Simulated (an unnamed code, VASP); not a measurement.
# HfNCl (HfNCl monolayer (from R-3m)): VASP beside the unnamed code, part 2 of 2

Wanted: the spread between two codes on one cell, functional and k mesh. Of the first pair: The structure shown is the start of the unnamed-code relaxation below; VASP solves that cell, so the two are compared at the walk's first step.

VASP 6.6.1 and the unnamed code.

So far: Set-up; the unnamed code: relaxation, PBE; VASP: single point, PBE, start cell, pair 1.

### 4. Comparison

Known differences besides the potentials themselves: the unnamed code cuts the interaction across the vacuum, VASP repeats the sheet with a dipole correction (LDIPOL); the data sets hold 76 valence electrons in the unnamed code (on its default PAW (the set named soft_2) files) and 44 in VASP; the cutoff is 420 eV in the unnamed code and 520 eV in VASP. Total energies have different zeros and are not compared.

Forces (eV/Å; atoms numbered as in POSCAR):

| atom | unnamed code x, y, z | VASP x, y, z |
| --- | --- | --- |
| Hf1 | 0.000, 0.000, 0.230 | 0.000, 0.000, 0.119 |
| Hf2 | 0.000, 0.000, -0.230 | 0.000, 0.000, -0.119 |
| N3 | 0.000, 0.000, -0.068 | 0.000, 0.000, -0.041 |
| N4 | 0.000, 0.000, 0.068 | 0.000, 0.000, 0.041 |
| Cl5 | 0.000, 0.000, -0.192 | 0.000, 0.000, -0.131 |
| Cl6 | 0.000, 0.000, 0.192 | 0.000, 0.000, 0.131 |

The forces differ by 43 meV/Å r.m.s., which is 71.4 % of the r.m.s. force of 0.061 eV/Å (both taken over all components). Where the cell holds vacuum, a pressure given here is an average over it and none of the material.

### 5. Further runs

Further runs change the set-up of one program: the unnamed code's method, potentials or start, or VASP's data sets, cutoff or form of LDA. The table gives that difference for each run.

| run | r.m.s. force difference (meV/Å) |
| --- | --- |
| as above | 43 |
| VASP with the data sets Hf_sv, N and Cl | 27 |

### 6. The unnamed code: relaxation, PBE

This run makes the geometry at which the two programs are then compared.

The structure compared here is the end of the unnamed-code relaxation.

This is the run of step 2 again, met here at its other cell.

### 7. VASP: single point, PBE, relaxed cell, pair 2

The same cell, functional, mesh and smearing now go to VASP, with its own data sets.

INCAR

```
SYSTEM = HfNCl
PREC = Accurate
ENCUT = 520
EDIFF = 1E-06
NELM = 120
ISMEAR = -1
SIGMA = 0.02
LREAL = .FALSE.
ALGO = Normal
GGA = PE
NBANDS = 28
LASPH = .TRUE.
LORBIT = 11
LWAVE = .FALSE.
LCHARG = .FALSE.
ISIF = 2
LDIPOL = .TRUE.
IDIPOL = 3
DIPOL = 0.5 0.5 0.417
LVHAR = .TRUE.
GGA_COMPAT = .FALSE.
EFERMI = MIDGAP
NELMDL = -8
KPAR = 2
```

POSCAR

```
HfNCl
1.0
    3.5983219789     -0.0000002914      0.0000000000
   -1.7991607371      3.1162383904      0.0000000000
    0.0000000000      0.0000000000     36.2104134001
Hf N Cl
2 2 2
Direct
    0.3333333334      0.6666666668      0.4531260113
    0.6666666668      0.3333333334      0.3810320158
    0.3333333334      0.6666666668      0.3932742358
    0.6666666668      0.3333333334      0.4408837914
    0.0000000001      0.0000000001      0.3308450194
    0.0000000001      0.0000000001      0.5033130077
```

KPOINTS

```
Automatic mesh
0
Gamma
11 11 1
0 0 0
```

The projector-augmented-wave data sets are Hf_pv, N and Cl (PBE family, release 64).

Started as:

```sh
> mpirun -np 2 vasp_std
```

Numbers of over 12 decimals in the logs are rounded to 6 here.

Log:

```text
[... set-up lines as in an earlier step ...]
 entering main loop
       N       E                     dE             d eps       ncg     rms          rms(c)
DAV:   1     0.341317270159E+03    0.34132E+03   -0.19645E+04  1104   0.120E+03
DAV:   2    -0.550201422741E+01   -0.34682E+03   -0.33903E+03  1280   0.258E+02
DAV:   3    -0.591751218169E+02   -0.53673E+02   -0.53338E+02  1028   0.102E+02
DAV:   4    -0.612962715529E+02   -0.21211E+01   -0.21143E+01  1208   0.235E+01
[...]
DAV:  25    -0.514370302749E+02   -0.53031E-05   -0.92910E-08   776   0.105E-03    0.109E-03
DAV:  26    -0.514370330626E+02   -0.27877E-05   -0.62980E-08   628   0.121E-03    0.118E-03
DAV:  27    -0.514370340010E+02   -0.93839E-06   -0.16693E-08   604   0.737E-04
   1 F= -.51437034E+02 E0= -.51437034E+02  d E =0.000000E+00
```

Hardware: 2 MPI ranks of Intel Xeon Platinum 8375C at 2.90GHz (Ice Lake), shared host.

OUTCAR, selected parts (step 7):

```text
  Total       -0.8055127     -0.8055127     -0.7627406      0.0000000     -0.0000000      0.0000000
  in kB       -3.1784751     -3.1784751     -3.0097005      0.0000000     -0.0000000      0.0000000
  external PRESSURE =      -3.1222169 kB  Pullay stress =       0.0000000 kB

 POSITION                                       TOTAL-FORCE (eV/Angst)
 -----------------------------------------------------------------------------------
      0.00000      2.07749     16.40788         0.000000     -0.000000     -0.114315
      1.79916      1.03875     13.79733        -0.000000      0.000000      0.114315
      0.00000      2.07749     14.24062        -0.000000     -0.000000      0.025694
      1.79916      1.03875     15.96458         0.000000      0.000000     -0.025694
      0.00000      0.00000     11.98003        -0.000000      0.000000      0.057723
      0.00000      0.00000     18.22517         0.000000     -0.000000     -0.057723
 -----------------------------------------------------------------------------------
    total drift:                               -0.000001     -0.000001      0.000032

  FREE ENERGIE OF THE ION-ELECTRON SYSTEM (eV)
  ---------------------------------------------------
  free  energy   TOTEN  =       -51.4370340010 eV

  energy  without entropy=      -51.4370340010  energy(sigma->0) =      -51.43703400

[... 1 part as in an earlier step ...]

[... 2 further parts left out ...]
[key lines of the parts left out:]
E-fermi :  -3.0586
```

### 8. Differences

What differs besides the data sets and the points named for the pairs above, as far as they apply: the data sets hold 76 valence electrons in the unnamed code (on its default PAW (the set named soft_2) files) and 44 in VASP. Total energies have different zeros and are not compared.

Compared:

| quantity | unnamed code | VASP | difference |
| --- | --- | --- | --- |
| gap on the k mesh (eV) | 2.424 | 2.422 | +0.002 |

Forces (eV/Å; atoms numbered as in POSCAR):

| atom | unnamed code x, y, z | VASP x, y, z |
| --- | --- | --- |
| Hf1 | 0.000, 0.000, -0.001 | 0.000, 0.000, -0.114 |
| Hf2 | 0.000, 0.000, 0.001 | 0.000, 0.000, 0.114 |
| N3 | 0.000, 0.000, 0.000 | 0.000, 0.000, 0.026 |
| N4 | 0.000, 0.000, 0.000 | 0.000, 0.000, -0.026 |
| Cl5 | 0.000, 0.000, 0.000 | 0.000, 0.000, 0.058 |
| Cl6 | 0.000, 0.000, 0.000 | 0.000, 0.000, -0.058 |

The forces differ by 43 meV/Å r.m.s., where the r.m.s. force is 0.000 eV/Å in the unnamed code and 0.044 eV/Å in VASP: the atoms lie near their places of rest in the unnamed code, so a percentage would say little (all taken over all components). A gap on the mesh is an upper bound, since the band edges may lie between its points; neither run holds spin-orbit coupling, which can move the band edges of a compound of Hf. Where the cell holds vacuum, a pressure given here is an average over it and none of the material.

### 9. Results

| Quantity | Value |
| --- | --- |
| r.m.s. force difference (single point, PBE, start cell, pair 1) | 43 meV/Å |
| r.m.s. force difference (single point, PBE, relaxed cell, pair 2) | 43 meV/Å |

What this shows: The r.m.s. force difference is 43 meV/Å (single point, PBE, start cell, pair 1), beyond the 12 meV/Å picked in this series as the mark of a large difference. The data sets hold unlike numbers of valence electrons (76 in the unnamed code and 44 in VASP), so part of the differences may come from the potentials. Single point, PBE, start cell, pair 1, VASP with the data sets Hf_sv, N and Cl: r.m.s. force difference goes from 43 to 27 meV/Å. What causes the difference of the single point, PBE, relaxed cell, pair 2 pair stays open here. How closely two codes agree says nothing of how well the functional describes the real material.

[Lines on the potential files, build, host, timing and source positions are cut from VASP's logs without a mark.]

[Logs are printed without paths, hosts, clocks, repeated set-up lines and the standing remarks that a program may print on its own settings, such as how far it seeks lower states.]

[Hosts, paths, dates, database ids (printed as entryN), source tags and the programs' standing remarks are cut or masked in the printed files.]

[VASP runs that did not converge can be left out without a line of their own.]
